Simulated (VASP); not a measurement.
# CsK3 (Pm-3m) in VASP: a series of runs

The runs below take CsK3 through single point, with r2SCAN.

All numbers are computed with VASP 6.6.1; they aren't measurements. Logs are shortened: lines on timing, memory, paths and dates and some standing lists are left out, and cuts for length are marked.

## 1. The cell of the first run

Symmetry: Pm-3m, No. 221, cubic system. Conventional cell: a = 6.841 Å, b = 6.841 Å, c = 6.841 Å, α = 90.00°, β = 90.00°, γ = 90.00°.

## 2. Single point, r2SCAN

The input, POSCAR:

```
CsK3
1.0
    6.8414718544      0.0000000000      0.0000000000
    0.0000000000      6.8414718544      0.0000000000
    0.0000000000      0.0000000000      6.8414718544
K Cs
3 1
Direct
    0.0000000000      0.5000000000      0.5000000000
    0.5000000000      0.0000000000      0.5000000000
    0.5000000000      0.5000000000      0.0000000000
    0.0000000000      0.0000000000      0.0000000000
```

The input, INCAR.step1:

```
PREC     = Accurate       # precision mode
ENCUT    = 520            # plane-wave cutoff, eV
ISMEAR   = -1             # smearing method
SIGMA    = 0.1            # smearing width, eV
LREAL    = F              # projectors in reciprocal space
LASPH    = T              # aspherical terms in the spheres
NELM     = 60             # most SCF steps
NBANDS   = 26             # bands
GGA      = PE             # functional
ALGO     = Normal         # electronic algorithm
EDIFF    = 1E-4           # SCF threshold, eV
LWAVE    = T              # write WAVECAR
LCHARG   = F              # write CHGCAR
```

The input, INCAR.step2:

```
PREC     = Accurate       # precision mode
ENCUT    = 520            # plane-wave cutoff, eV
EDIFF    = 1E-6           # SCF threshold, eV
ISMEAR   = -1             # smearing method
SIGMA    = 0.1            # smearing width, eV
LREAL    = F              # projectors in reciprocal space
LASPH    = T              # aspherical terms in the spheres
NELM     = 60             # most SCF steps
ALGO     = Normal         # electronic algorithm
ISIF     = 2              # what is computed and relaxed
LWAVE    = F              # write WAVECAR
LCHARG   = F              # write CHGCAR
METAGGA  = R2SCAN         # meta-GGA
LMIXTAU  = T            
NBANDS   = 26             # bands
ISTART   = 1
```

The input, KPOINTS:

```
regular mesh
0
Gamma
  4 4 4
```

Potentials or basis: VASP PAW PBE potentials, release 64 (K_sv, Cs_sv).

The run is started by

```
$ cat potpaw_PBE.64/K_sv/POTCAR potpaw_PBE.64/Cs_sv/POTCAR > POTCAR
$ cp INCAR.step1 INCAR
$ mpirun -np 1 vasp_std > vasp.out
$ cp INCAR.step2 INCAR
$ mpirun -np 1 vasp_std > vasp.out
```

OUTCAR:

```text
PREC = Accurate
   ENCUT = 520
   EDIFF = 1E-6
   ISMEAR = -1
   LREAL = F
   LASPH = T
   NELM = 60
   ISIF = 2
   METAGGA = R2SCAN
   ISTART = 1

 ion  position               nearest neighbor table
   1  0.000  0.500  0.500-
   2  0.500  0.000  0.500-
   3  0.500  0.500  0.000-
   4  0.000  0.000  0.000-

  LATTYP: Found a simple cubic cell.
 ALAT       =     6.8414718544

  Lattice vectors:

 A1 = (   6.8414718544,   0.0000000000,   0.0000000000)
 A2 = (   0.0000000000,   6.8414718544,   0.0000000000)
 A3 = (   0.0000000000,   0.0000000000,   6.8414718544)

Analysis of symmetry for initial positions (statically):
=====================================================================
 Subroutine PRICEL returns:
 Original cell was already a primitive cell.

 Routine SETGRP: Setting up the symmetry group for a
 simple cubic supercell.

 Subroutine GETGRP returns: Found 48 space group operations
 (whereof 48 operations were pure point group operations)
 out of a pool of 48 trial point group operations.

The static configuration has the point symmetry O_h .

Analysis of symmetry for dynamics (positions and initial velocities):
=====================================================================
 Subroutine PRICEL returns:
 Original cell was already a primitive cell.

 Routine SETGRP: Setting up the symmetry group for a
 simple cubic supercell.

 Subroutine GETGRP returns: Found 48 space group operations
 (whereof 48 operations were pure point group operations)
 out of a pool of 48 trial point group operations.

The dynamic configuration has the point symmetry O_h .

 Subroutine INISYM returns: Found 48 space group operations
 (whereof 48 operations are pure point group operations),
 and found     1 'primitive' translations

----------------------------------------------------------------------------------------

                                     Primitive cell

  volume of cell :     320.2201

  direct lattice vectors                    reciprocal lattice vectors
     6.841471854  0.000000000  0.000000000     0.146167378  0.000000000  0.000000000
     0.000000000  6.841471854  0.000000000     0.000000000  0.146167378  0.000000000
     0.000000000  0.000000000  6.841471854     0.000000000  0.000000000  0.146167378

  length of vectors
     6.841471854  6.841471854  6.841471854     0.146167378  0.146167378  0.146167378

  position of ions in fractional coordinates (direct lattice)
     0.000000000  0.500000000  0.500000000
     0.500000000  0.000000000  0.500000000
     0.500000000  0.500000000  0.000000000
     0.000000000  0.000000000  0.000000000

  ion indices of the primitive-cell ions
   primitive index   ion index
                 1           1
                 2           2
                 3           3
                 4           4

----------------------------------------------------------------------------------------

 KPOINTS: regular mesh

Automatic generation of k-mesh.
 Grid dimensions read from file:
 generate k-points for:    4    4    4

 Generating k-lattice:

  Cartesian coordinates                     Fractional coordinates (reciprocal lattice)
     0.036541844  0.000000000  0.000000000     0.250000000  0.000000000  0.000000000
     0.000000000  0.036541844  0.000000000     0.000000000  0.250000000  0.000000000
     0.000000000  0.000000000  0.036541844     0.000000000  0.000000000  0.250000000

  Length of vectors
     0.036541844  0.036541844  0.036541844

  Shift w.r.t. Gamma in fractional coordinates (k-lattice)
     0.000000000  0.000000000  0.000000000

 Subroutine IBZKPT returns following result:
 ===========================================

 Found     10 irreducible k-points:

 Following reciprocal coordinates:
            Coordinates               Weight
  0.000000  0.000000  0.000000      1.000000
  0.250000  0.000000  0.000000      6.000000
  0.500000  0.000000  0.000000      3.000000
  0.250000  0.250000  0.000000     12.000000
  0.500000  0.250000  0.000000     12.000000
  0.500000  0.500000  0.000000      3.000000
  0.250000  0.250000  0.250000      8.000000
  0.500000  0.250000  0.250000     12.000000
  0.500000  0.500000  0.250000      6.000000
  0.500000  0.500000  0.500000      1.000000
   k-points           NKPTS =     10   k-points in BZ     NKDIM =     10   number of bands    NBANDS=     26
   number of dos      NEDOS =    301   number of ions     NIONS =      4
   total plane-waves  NPLWV = 157464
   dimension x,y,z NGX =    54 NGY =   54 NGZ =   54
   dimension x,y,z NGXF=   108 NGYF=  108 NGZF=  108
   ions per type =               3   1
   NGX,Y,Z   is equivalent  to a cutoff of  13.12, 13.12, 13.12 a.u.
   NGXF,Y,Z  is equivalent  to a cutoff of  26.24, 26.24, 26.24 a.u.
 SYSTEM =  unknown system
   PREC   = accura    normal or accurate (medium, high low for compatibility)
   ISTART =      1    job   : 0-new  1-cont  2-samecut
   ICHARG =      0    charge: 1-file 2-atom 10-const
   ISPIN  =      1    spin polarized calculation?
   LNONCOLLINEAR =      F non collinear calculations
   LSORBIT =      F    spin-orbit coupling
   LASPH  =      T    aspherical Exc in radial PAW
   ENCUT  =  520.0 eV  38.22 Ry    6.18 a.u.  12.72 12.72 12.72*2*pi/ulx,y,z
   NELM   =     60;   NELMIN=  2; NELMDL=  0     # of ELM steps
   EDIFF  = 0.1E-05   stopping-criterion for ELM
   LREAL  =      F    real-space projection
   EDIFFG = 0.1E-04   stopping-criterion for IOM
   NSW    =      0    number of steps for IOM
   IBRION =     -1    ionic relax: 0-MD 1-quasi-New 2-CG
   NFREE  =      0    steps in history (QN), initial steepest desc. (CG)
   ISIF   =      2    stress and relaxation
   ISYM   =      2    0-nonsym 1-usesym 2-fastsym
   POTIM  = 0.5000    time-step for ionic-motion
   TEBEG  =    0.0;   TEEND  =   0.0 temperature during run
   PSTRESS=    0.0 pullay stress
   NELECT =      36.0000    total number of electrons
   NUPDOWN=      -1.0000    fix difference up-down
   EMIN   =  10.00;   EMAX   =-10.00  energy-range for DOS
   EFERMI =   0.00;   METHOD = LEGACY
   ISMEAR =    -1;   SIGMA  =   0.10  broadening in eV -4-tet -1-fermi 0-gaus
   EFERMI_NEDOS =   21; number of points for ismear=-14 and -15
   IALGO  =     38    algorithm
   IMIX   =      4    mixing-type and parameters
     AMIX     =   0.40;   BMIX     =  1.00
     AMIX_MAG =   1.60;   BMIX_MAG =  1.00
  volume/ion in A,a.u.               =      80.06       540.24
  Fermi-wavevector in a.u.,A,eV,Ry     =   0.790120  1.493109  8.493965  0.624289
  Thomas-Fermi vector in A             =   1.895397
   LORBIT       =      0    0 simple, 1 ext, 2 COOP (PROOUT), +10 PAW based schemes
   METAGGA = R2SCAN    functional components
   LHFCALC =     F    Hartree Fock is set to
   AEXX    =    0.0000 exact exchange contribution
   IVDW    =     0    specifies the selected vdW correction
   LEPSILON=     F    determine dielectric tensor
   LRPA    =     F    only Hartree local field effects (RPA)
 non-spin polarized calculation
  energy-cutoff  :      520.00
  volume of cell :      320.22
 maximum number of plane-waves:      8654
 NGX is ok and might be reduce to    54
   NGX = 25   NGY = 25   NGZ = 25

 number of electron      36.0000003 magnetization

 Free energy of the ion-electron system (eV)
  ---------------------------------------------------
  ext. energy  EPLUGINS =         0.00000000
  ---------------------------------------------------
  free energy    TOTEN  =       -43.00082107 eV

  energy without entropy =      -42.86573270  energy(sigma->0) =      -42.93327688

 E-fermi :   0.2506     XC(G=0):  -5.9421

 val. band max:        0.1282774338   @ k =   0.5000   0.5000   0.2500
 cond. band min:       0.2802711060   @ k =   0.2500   0.2500   0.0000
 fundamental gap:      0.1519936722
 Fermi energy:         0.2505833168

 k-point     1 :       0.0000    0.0000    0.0000
  band No.  band energies     occupation
      1     -33.4716      2.00000
      2     -33.4690      2.00000
      3     -33.4690      2.00000
      4     -24.3273      2.00000
      5     -16.1938      2.00000
      6     -16.1938      2.00000
[... 18 lines left out ...]
     25       2.2582      0.00000
     26       2.2582      0.00000

 k-point     2 :       0.2500    0.0000    0.0000
  band No.  band energies     occupation
      1     -33.4713      2.00000
      2     -33.4693      2.00000
      3     -33.4690      2.00000
      4     -24.3273      2.00000
      5     -16.1912      2.00000
      6     -16.1912      2.00000
[... 18 lines left out ...]
     25       2.4229      0.00000
     26       2.6216      0.00000

 k-point     3 :       0.5000    0.0000    0.0000
  band No.  band energies     occupation
      1     -33.4707      2.00000
      2     -33.4699      2.00000
      3     -33.4690      2.00000
      4     -24.3273      2.00000
      5     -16.1875      2.00000
      6     -16.1875      2.00000
[... 18 lines left out ...]
     25       2.7192      0.00000
     26       3.2434      0.00000

 k-point     4 :       0.2500    0.2500    0.0000
  band No.  band energies     occupation
      1     -33.4710      2.00000
      2     -33.4694      2.00000
      3     -33.4692      2.00000
      4     -24.3273      2.00000
      5     -16.1934      2.00000
      6     -16.1888      2.00000
[... 18 lines left out ...]
     25       2.6352      0.00000
     26       2.7506      0.00000
[... 90 lines left out ...]
      1     -33.4703      2.00000
      2     -33.4699      2.00000
      3     -33.4694      2.00000
      4     -24.3272      2.00000
      5     -16.1942      2.00000
      6     -16.1930      2.00000
[... 18 lines left out ...]
     25       2.9843      0.00000
     26       3.0364      0.00000

 k-point     9 :       0.5000    0.5000    0.2500
  band No.  band energies     occupation
      1     -33.4699      2.00000
      2     -33.4699      2.00000
      3     -33.4699      2.00000
      4     -24.3271      2.00000
      5     -16.1981      2.00000
      6     -16.1937      2.00000
[... 18 lines left out ...]
     25       3.4041      0.00000
     26       3.6144      0.00000

 k-point    10 :       0.5000    0.5000    0.5000
  band No.  band energies     occupation
      1     -33.4699      2.00000
      2     -33.4699      2.00000
      3     -33.4699      2.00000
      4     -24.3271      2.00000
      5     -16.1982      2.00000
      6     -16.1982      2.00000
[... 18 lines left out ...]
     25       3.5933      0.00000
     26       3.5933      0.00000

------------------------ aborting loop because EDIFF is reached ----------------------------------------

  FORCE on cell =-STRESS in cart. coord.  units (eV):
  Direction    XX          YY          ZZ          XY          YZ          ZX
  --------------------------------------------------------------------------------------
  -------------------------------------------------------------------------------------
  Total        0.5820847      0.5820847      0.5820847     -0.0000000      0.0000000     -0.0000000
  in kB        2.9123804      2.9123804      2.9123804     -0.0000000      0.0000000     -0.0000000
  external PRESSURE =       2.9123804 kB  Pullay stress =       0.0000000 kB

 VOLUME and BASIS-vectors are now :
 -----------------------------------------------------------------------------
  energy-cutoff  :      520.00
  volume of cell :      320.22
      direct lattice vectors                 reciprocal lattice vectors
     6.841471854  0.000000000  0.000000000     0.146167378  0.000000000  0.000000000
     0.000000000  6.841471854  0.000000000     0.000000000  0.146167378  0.000000000
     0.000000000  0.000000000  6.841471854     0.000000000  0.000000000  0.146167378

 POSITION                                       TOTAL-FORCE (eV/Angst)
 -----------------------------------------------------------------------------------
      0.00000      3.42074      3.42074         0.000000      0.000000      0.000000
      3.42074      0.00000      3.42074         0.000000      0.000000      0.000000
      3.42074      3.42074      0.00000         0.000000      0.000000      0.000000
      0.00000      0.00000      0.00000         0.000000      0.000000      0.000000
 -----------------------------------------------------------------------------------
    total drift:                                0.000000      0.000000      0.000000

  FREE ENERGIE OF THE ION-ELECTRON SYSTEM (eV)
  ---------------------------------------------------
  free  energy   TOTEN  =       -43.0008210662 eV

  energy  without entropy=      -42.8657326960  energy(sigma->0) =      -42.93327688
```

Run time: 10 min. Hardware: 1 thread of Oxide Virtual Turin-like, shared host; peak memory 0.41 GiB.

Results:

```
Free energy            : -43.0008 eV
Pressure               : 0.3 GPa
Band gap on the k mesh : zero (bands 18 and 19 overlap by 0.76 eV)
```

Levels at points of the mesh, in eV from the Fermi level:
```csv
k point,band 16,band 17,band 18,band 19,band 20,band 21
"(0.00, 0.00, 0.00)",-11.03,-2.20,0.50,0.50,1.19,1.48
"(0.50, 0.00, 0.00)",-11.03,-1.21,-1.20,0.89,1.34,1.34
"(0.50, 0.50, 0.00)",-11.03,-0.55,-0.26,-0.26,-0.23,1.72
"(0.50, 0.50, 0.50)",-11.03,0.11,0.11,0.11,0.38,0.66
```

Caveat: the PAW data sets were made with another functional, which shifts forces and pressure a little; spin-orbit coupling is left out, which moves the levels of the heavy elements.

## 3. Single point, r2SCAN

This run uses another cell than the first one, of 82.38 Å³/atom.

The input, POSCAR:

```
CsK3
1.0
    6.9069444628      0.0000000000      0.0000000000
    0.0000000000      6.9069444628      0.0000000000
    0.0000000000      0.0000000000      6.9069444628
K Cs
3 1
Direct
    0.0000000000      0.5000000000      0.5000000000
    0.5000000000      0.0000000000      0.5000000000
    0.5000000000      0.5000000000      0.0000000000
    0.0000000000      0.0000000000      0.0000000000
```

The input, INCAR.step1:

```
PREC     = Accurate       # precision mode
ENCUT    = 520            # plane-wave cutoff, eV
ISMEAR   = -1             # smearing method
SIGMA    = 0.1            # smearing width, eV
LREAL    = False          # projectors in reciprocal space
LASPH    = True           # aspherical terms in the spheres
NELM     = 60             # most SCF steps
NBANDS   = 26             # bands
GGA      = PE             # functional
ALGO     = Normal         # electronic algorithm
EDIFF    = 1E-4           # SCF threshold, eV
LWAVE    = True           # write WAVECAR
LCHARG   = False          # write CHGCAR
```

The input, INCAR.step2:

```
PREC     = Accurate       # precision mode
ENCUT    = 520            # plane-wave cutoff, eV
EDIFF    = 1E-6           # SCF threshold, eV
ISMEAR   = -1             # smearing method
SIGMA    = 0.1            # smearing width, eV
LREAL    = False          # projectors in reciprocal space
LASPH    = True           # aspherical terms in the spheres
NELM     = 60             # most SCF steps
ALGO     = Normal         # electronic algorithm
ISIF     = 2              # what is computed and relaxed
LWAVE    = False          # write WAVECAR
LCHARG   = True           # write CHGCAR
METAGGA  = R2SCAN         # meta-GGA
LMIXTAU  = True         
LELF     = True           # ELF
LVHAR    = True         
NBANDS   = 26             # bands
ISTART   = 1
```

KPOINTS is that of step 2.

Potentials or basis: VASP PAW PBE potentials, release 64 (K_sv, Cs_sv).

The run is started by

```
$ cat potpaw_PBE.64/K_sv/POTCAR potpaw_PBE.64/Cs_sv/POTCAR > POTCAR
$ cp INCAR.step1 INCAR
$ mpirun -np 1 vasp_std > vasp.out
$ cp INCAR.step2 INCAR
$ mpirun -np 1 vasp_std > vasp.out
```

Run time: 13 min. Hardware: 1 thread of Oxide Virtual Turin-like, shared host; peak memory 0.42 GiB.

The run converged. Its results:

```
Free energy            : -43.0158 eV
Pressure               : 0.2 GPa
Band gap on the k mesh : zero (bands 18 and 19 overlap by 0.78 eV)
```

Levels at points of the mesh, in eV from the Fermi level:
| k point | band 15 | band 16 | band 17 | band 18 | band 19 | band 20 | band 21 | band 22 |
| --- | --- | --- | --- | --- | --- | --- | --- | --- |
| (0.00, 0.00, 0.00) | -11.03 | -11.03 | -2.16 | 0.52 | 0.52 | 1.20 | 1.44 | 1.44 |
| (0.50, 0.00, 0.00) | -11.03 | -11.03 | -1.19 | -1.18 | 0.91 | 1.34 | 1.34 | 1.56 |
| (0.50, 0.50, 0.00) | -11.04 | -11.03 | -0.54 | -0.26 | -0.26 | -0.23 | 1.72 | 1.72 |
| (0.50, 0.50, 0.50) | -11.04 | -11.04 | 0.12 | 0.12 | 0.12 | 0.37 | 0.64 | 0.64 |

Caveat: the PAW data sets were made with another functional, which shifts forces and pressure a little; spin-orbit coupling is left out, which moves the levels of the heavy elements.

## 4. Single point, r2SCAN

This run uses another cell than the first one, of 84.70 Å³/atom.

The input, POSCAR:

```
CsK3
1.0
    6.9711987987      0.0000000000      0.0000000000
    0.0000000000      6.9711987987      0.0000000000
    0.0000000000      0.0000000000      6.9711987987
K Cs
3 1
Direct
    0.0000000000      0.5000000000      0.5000000000
    0.5000000000      0.0000000000      0.5000000000
    0.5000000000      0.5000000000      0.0000000000
    0.0000000000      0.0000000000      0.0000000000
```

The input, INCAR.step1:

```
SYSTEM = CsK3
ALGO = Normal
EDIFF = 1E-4
ENCUT = 520
GGA = PE
ISMEAR = -1
LASPH = .TRUE.
LCHARG = .FALSE.
LREAL = .FALSE.
LWAVE = .TRUE.
NBANDS = 26
NELM = 80
PREC = Accurate
SIGMA = 0.1
```

The input, INCAR.step2:

```
SYSTEM = CsK3
ALGO = Normal
EDIFF = 1E-6
ENCUT = 520
ISIF = 2
ISMEAR = -1
ISTART = 1
LASPH = .TRUE.
LCHARG = .FALSE.
LMIXTAU = .TRUE.
LREAL = .FALSE.
LWAVE = .FALSE.
METAGGA = R2SCAN
NBANDS = 26
NELM = 80
PREC = Accurate
SIGMA = 0.1
```

The input, KPOINTS:

```
k-points
0
G
  4 4 4
  0 0 0
```

The run is started by

```
$ cat potpaw_PBE.64/K_sv/POTCAR potpaw_PBE.64/Cs_sv/POTCAR > POTCAR
$ cp INCAR.step1 INCAR
$ mpirun -np 1 vasp_std > vasp.out
$ cp INCAR.step2 INCAR
$ mpirun -np 1 vasp_std > vasp.out
```

It took 12 min on 1 thread of Oxide Virtual Turin-like, shared host; peak memory 0.42 GiB.

Results (log left out):

```yaml
Free_energy: -43.0251 eV
Pressure: 0.1 GPa
Band_gap_on_the_k_mesh: zero (bands 18 and 19 overlap by 0.81 eV)
```

Levels at points of the mesh, in eV from the Fermi level:
```
           k point  band 14  band 15  band 16  band 17  band 18  band 19  band 20  band 21  band 22  band 23
(0.00, 0.00, 0.00)   -11.04   -11.04   -11.04    -2.12     0.54     0.54     1.20     1.40     1.40     1.40
(0.50, 0.00, 0.00)   -11.05   -11.04   -11.04    -1.18    -1.17     0.93     1.33     1.33     1.56     1.97
(0.50, 0.50, 0.00)   -11.05   -11.05   -11.04    -0.53    -0.27    -0.27    -0.22     1.71     1.71     2.11
(0.50, 0.50, 0.50)   -11.04   -11.04   -11.04     0.13     0.13     0.13     0.37     0.62     0.62     0.62
```

Caveat: the PAW data sets were made with another functional, which shifts forces and pressure a little; spin-orbit coupling is left out, which moves the levels of the heavy elements.

## 5. The runs side by side

```tsv
cell	gap on the mesh (eV)	pressure (GPa)
a = 6.841 Å, 4 atoms	none	0.3
a = 6.907 Å, 4 atoms	none	0.2
a = 6.971 Å, 4 atoms	none	0.1
```

Alike in all rows: task single point; level r2SCAN; potentials or basis VASP PAW PBE potentials, release 64 (K_sv, Cs_sv); no spin polarisation; k mesh 4 × 4 × 4; cutoff (eV) 520; smearing fermi-dirac 0.1 eV.

Caveats: the PAW data sets were made with another functional, which shifts forces and pressure a little; spin-orbit coupling is left out, which moves the levels of the heavy elements.

Total energies depend on the potentials used, so only differences within one code and one set of settings carry meaning.

The gap in the log of VASP goes by the Fermi energy; the results here count the filled bands.